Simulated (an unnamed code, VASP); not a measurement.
# Cross-check of P between VASP and the unnamed code, part 2 of 2

One calculation is typed for both programs; each brings its own data sets. How far apart do they land? The cell is taken from a series of runs on this material, whose earlier steps may have relaxed, scaled, displaced or heated it; both programs get it as it stands.

VASP 6.6.1 and the unnamed code.

So far: Set-up; the unnamed code: zone-centre phonons, LDA; VASP: zone-centre phonons, LDA.

## (3) VASP: zone-centre phonons, LDA (continued)

Level of this step: LDA; plane waves and PAW (P) (VASP).

OUTCAR, selected parts (step 3):

```text
ion  position               nearest neighbor table
   1  0.894  0.106  0.071-   4 2.22   4 2.22   3 2.24
   2  0.606  0.394  0.571-   3 2.22   3 2.22   4 2.24
   3  0.106  0.894  0.929-   2 2.22   2 2.22   1 2.24
   4  0.394  0.606  0.429-   1 2.22   1 2.22   2 2.24

  LATTYP: Found a base centered orthorhombic cell.
 ALAT       =     3.3061526480
 B/A-ratio  =     3.0730812058
 C/A-ratio  =     1.2464941325

 Subroutine GETGRP returns: Found  8 space group operations
 (whereof  4 operations were pure point group operations)

The static configuration has the point symmetry C_2h.
 The point group associated with its full space group is D_2h.

 Found    215 irreducible k-points:

   k-points           NKPTS =    215   k-points in BZ     NKDIM =    215   number of bands    NBANDS=     16

   dimension x,y,z NGX =    40 NGY =   40 NGZ =   30
   dimension x,y,z NGXF=    80 NGYF=   80 NGZF=   60

   ENCUT  =  500.0 eV  36.75 Ry    6.06 a.u.   9.74  9.74  7.51*2*pi/ulx,y,z

   NELECT =      20.0000    total number of electrons

 k-points in reciprocal lattice and weights: Automatic mesh
   0.00000000  0.00000000  0.00000000       0.001
   0.08333333 -0.00000000  0.00000000       0.003
   0.16666667 -0.00000000  0.00000000       0.003
   0.25000000 -0.00000000  0.00000000       0.003
   0.33333333 -0.00000000  0.00000000       0.003
   0.41666667 -0.00000000  0.00000000       0.003
   0.50000000 -0.00000000  0.00000000       0.002
   0.08333333  0.08333333  0.00000000       0.002
   0.16666667  0.08333333  0.00000000       0.003
[...]
-0.41666667  0.41666667  0.50000000       0.002
   0.50000000  0.50000000  0.50000000       0.001

 average (electrostatic) potential at core
       1 -82.9664       2 -82.9664       3 -82.9664       4 -82.9664

  Total        0.0390758     -0.0626837      0.0014456      0.0000000     -0.0000000      0.0000000
  in kB        0.9045138     -1.4509821      0.0334628      0.0000000     -0.0000000      0.0000000
  external PRESSURE =      -0.1710019 kB  Pullay stress =       0.0000000 kB

  energy-cutoff  :      500.00
  volume of cell :       69.22
      direct lattice vectors                 reciprocal lattice vectors
     1.653076324 -5.080037783  0.000000000     0.302466373 -0.098424465  0.000000000
     1.653076324  5.080037783  0.000000000     0.302466373  0.098424465  0.000000000
     0.000000000  0.000000000  4.121099877     0.000000000  0.000000000  0.242653668

 POSITION                                       TOTAL-FORCE (eV/Angst)
 -----------------------------------------------------------------------------------
      1.65308     -3.99829      0.29241         0.000000     -0.018866      0.016368
      1.65308     -1.08175      2.35296         0.000000      0.018866      0.016368
      1.65308      3.99829      3.82869         0.000000      0.018866     -0.016368
      1.65308      1.08175      1.76814         0.000000     -0.018866     -0.016368
 -----------------------------------------------------------------------------------
    total drift:                               -0.000000     -0.000000      0.000000

 Eigenvectors and eigenvalues of the dynamical matrix
 ----------------------------------------------------

   1 f  =   13.733511 THz    86.290193 2PiTHz  458.100608 cm-1    56.797211 meV
             X         Y         Z           dx          dy          dz
      1.653076 -3.998288  0.292410     0.000000   -0.000132   -0.500000
      1.653076 -1.081750  2.352960     0.000000   -0.000132    0.500000
      1.653076  3.998288  3.828690    -0.000000   -0.000132   -0.500000
      1.653076  1.081750  1.768140    -0.000000   -0.000132    0.500000

   2 f  =   13.230746 THz    83.131228 2PiTHz  441.330175 cm-1    54.717943 meV
             X         Y         Z           dx          dy          dz
      1.653076 -3.998288  0.292410     0.000000    0.221373    0.448324
      1.653076 -1.081750  2.352960     0.000000   -0.221373    0.448324
      1.653076  3.998288  3.828690    -0.000000   -0.221373   -0.448324
      1.653076  1.081750  1.768140    -0.000000    0.221373   -0.448324

   3 f  =   12.600632 THz    79.172107 2PiTHz  420.311848 cm-1    52.112004 meV
             X         Y         Z           dx          dy          dz
      1.653076 -3.998288  0.292410    -0.500000    0.000000   -0.000000
      1.653076 -1.081750  2.352960    -0.500000    0.000000    0.000000
      1.653076  3.998288  3.828690     0.500000   -0.000000   -0.000000
      1.653076  1.081750  1.768140     0.500000   -0.000000   -0.000000

   4 f  =   12.404132 THz    77.937462 2PiTHz  413.757317 cm-1    51.299346 meV
             X         Y         Z           dx          dy          dz
      1.653076 -3.998288  0.292410    -0.500000   -0.000000    0.000000
      1.653076 -1.081750  2.352960     0.500000   -0.000000   -0.000000
      1.653076  3.998288  3.828690    -0.500000    0.000000   -0.000000
      1.653076  1.081750  1.768140     0.500000    0.000000    0.000000

   5 f  =   11.855437 THz    74.489910 2PiTHz  395.454825 cm-1    49.030127 meV
             X         Y         Z           dx          dy          dz
      1.653076 -3.998288  0.292410    -0.000000    0.498948   -0.032425
      1.653076 -1.081750  2.352960     0.000000    0.498948    0.032425
      1.653076  3.998288  3.828690    -0.000000   -0.498948    0.032425
      1.653076  1.081750  1.768140     0.000000   -0.498948   -0.032425

   6 f  =   10.593868 THz    66.563237 2PiTHz  353.373406 cm-1    43.812699 meV
             X         Y         Z           dx          dy          dz
      1.653076 -3.998288  0.292410     0.000000    0.448324   -0.221373
      1.653076 -1.081750  2.352960     0.000000   -0.448324   -0.221373
      1.653076  3.998288  3.828690    -0.000000   -0.448324    0.221373
      1.653076  1.081750  1.768140    -0.000000    0.448324    0.221373

   7 f  =    6.483398 THz    40.736389 2PiTHz  216.262865 cm-1    26.813166 meV
             X         Y         Z           dx          dy          dz
      1.653076 -3.998288  0.292410     0.000000    0.032425    0.498948
      1.653076 -1.081750  2.352960    -0.000000    0.032425   -0.498948
      1.653076  3.998288  3.828690    -0.000000   -0.032425   -0.498948
      1.653076  1.081750  1.768140     0.000000   -0.032425    0.498948

   8 f  =    5.350676 THz    33.619292 2PiTHz  178.479354 cm-1    22.128610 meV
             X         Y         Z           dx          dy          dz
      1.653076 -3.998288  0.292410     0.500000    0.000000   -0.000000
      1.653076 -1.081750  2.352960    -0.500000   -0.000000    0.000000
      1.653076  3.998288  3.828690    -0.500000    0.000000   -0.000000
      1.653076  1.081750  1.768140     0.500000   -0.000000   -0.000000

   9 f  =    2.923106 THz    18.366416 2PiTHz   97.504318 cm-1    12.088989 meV
             X         Y         Z           dx          dy          dz
      1.653076 -3.998288  0.292410    -0.000000   -0.499977    0.004812
      1.653076 -1.081750  2.352960    -0.000000    0.499977    0.004812
      1.653076  3.998288  3.828690    -0.000000   -0.499977    0.004812
      1.653076  1.081750  1.768140    -0.000000    0.499977    0.004812

  10 f/i=    0.000000 THz     0.000001 2PiTHz    0.000004 cm-1     0.000001 meV
             X         Y         Z           dx          dy          dz
      1.653076 -3.998288  0.292410     0.500000   -0.000000   -0.000000
      1.653076 -1.081750  2.352960     0.500000   -0.000000   -0.000000
      1.653076  3.998288  3.828690     0.500000   -0.000000   -0.000000
      1.653076  1.081750  1.768140     0.500000   -0.000000   -0.000000

  11 f/i=    0.003628 THz     0.022793 2PiTHz    0.121006 cm-1     0.015003 meV
             X         Y         Z           dx          dy          dz
      1.653076 -3.998288  0.292410     0.000000    0.500000   -0.000132
      1.653076 -1.081750  2.352960     0.000000    0.500000    0.000132
      1.653076  3.998288  3.828690     0.000000    0.500000   -0.000132
      1.653076  1.081750  1.768140     0.000000    0.500000    0.000132

  12 f/i=    0.028131 THz     0.176751 2PiTHz    0.938344 cm-1     0.116340 meV
             X         Y         Z           dx          dy          dz
      1.653076 -3.998288  0.292410     0.000000    0.004812    0.499977
      1.653076 -1.081750  2.352960     0.000000   -0.004812    0.499977
      1.653076  3.998288  3.828690     0.000000    0.004812    0.499977
      1.653076  1.081750  1.768140     0.000000   -0.004812    0.499977

 ELASTIC MODULI CONTR FROM IONIC RELAXATION (kBar)
 Direction    XX          YY          ZZ          XY          YZ          ZX
 --------------------------------------------------------------------------------
 XX        -166.6825   -205.8567   -407.7412     -0.0000      0.0000     -0.0000
 YY        -205.8567  -1388.8221   -245.8491     -0.0000      0.0000     -0.0000
 ZZ        -407.7412   -245.8491  -1055.9636     -0.0000      0.0000     -0.0000
 XY          -0.0000     -0.0000     -0.0000   -400.5943     -0.0000     -0.0000
 YZ           0.0000      0.0000      0.0000     -0.0000   -484.1038     -0.0000
 ZX          -0.0000     -0.0000     -0.0000     -0.0000     -0.0000   -552.8782
 --------------------------------------------------------------------------------
```

## (4) Differences

Known differences besides the potentials themselves: the two LDA forms differ slightly; the cutoff is 653.073 eV in the unnamed code and 500 eV in VASP; VASP's log shows a relativistic correction to its local exchange, the unnamed code's none. Total energies have different zeros and are not compared.

Both answers:

| quantity | unnamed code | VASP | difference |
| --- | --- | --- | --- |
| optical mode 1 (cm⁻¹) | 97.5 | 97.5 | +0.00 % |
| optical mode 2 (cm⁻¹) | 178.1 | 178.5 | -0.22 % |
| optical mode 3 (cm⁻¹) | 215.0 | 216.3 | -0.59 % |
| optical mode 4 (cm⁻¹) | 352.5 | 353.4 | -0.25 % |
| optical mode 5 (cm⁻¹) | 393.1 | 395.5 | -0.61 % |
| optical mode 6 (cm⁻¹) | 413.4 | 413.8 | -0.09 % |
| optical mode 7 (cm⁻¹) | 418.6 | 420.3 | -0.41 % |
| optical mode 8 (cm⁻¹) | 441.9 | 441.3 | +0.14 % |
| optical mode 9 (cm⁻¹) | 457.3 | 458.1 | -0.18 % |

Modes are paired by rising frequency, not by their patterns, so a pair may set unlike modes beside each other; they are those without the splitting of longitudinal modes.

## (5) Outcome

```json
{
  "r.m.s. difference of the optical zone-centre modes, each program's sorted by frequency (zone-centre phonons, LDA)": "1.2 cm⁻¹",
  "difference in optical mode 5 (zone-centre phonons, LDA)": "-0.6 %"
}
```

In words: The r.m.s. difference of the optical zone-centre modes, each program's sorted by frequency is 1.2 cm⁻¹ (zone-centre phonons, LDA). Among the rows given in per cent, the largest difference of the zone-centre phonons, LDA pair is in optical mode 5, -0.6 %. Such differences can come from data sets, numerical settings and the points named under the comparisons, not from the functional's error against experiment.

Measured cost of the runs behind these results (DFPT phonons, LDA, P, 4 atoms, k-mesh 12×12×8), on shared hosts:

| program | cutoff | hardware | wall time |
| --- | --- | --- | --- |
| VASP | 500 eV | 2 MPI ranks of Intel Xeon Platinum 8488C (Sapphire Rapids) | not given |
| unnamed code | 653.1 eV | 8 threads of Arm Neoverse V2 | 21 s |

[Lines on the potential files, build, host, timing and source positions are cut from VASP's logs without a mark.]

[Logs are printed without paths, hosts, clocks, repeated set-up lines and the standing remarks that a program may print on its own settings, such as how far it seeks lower states.]

[Hosts, paths, dates, database ids (printed as entryN), source tags and the programs' standing remarks are cut or masked in the printed files.]

[VASP runs that did not converge can be left out without a line of their own.]
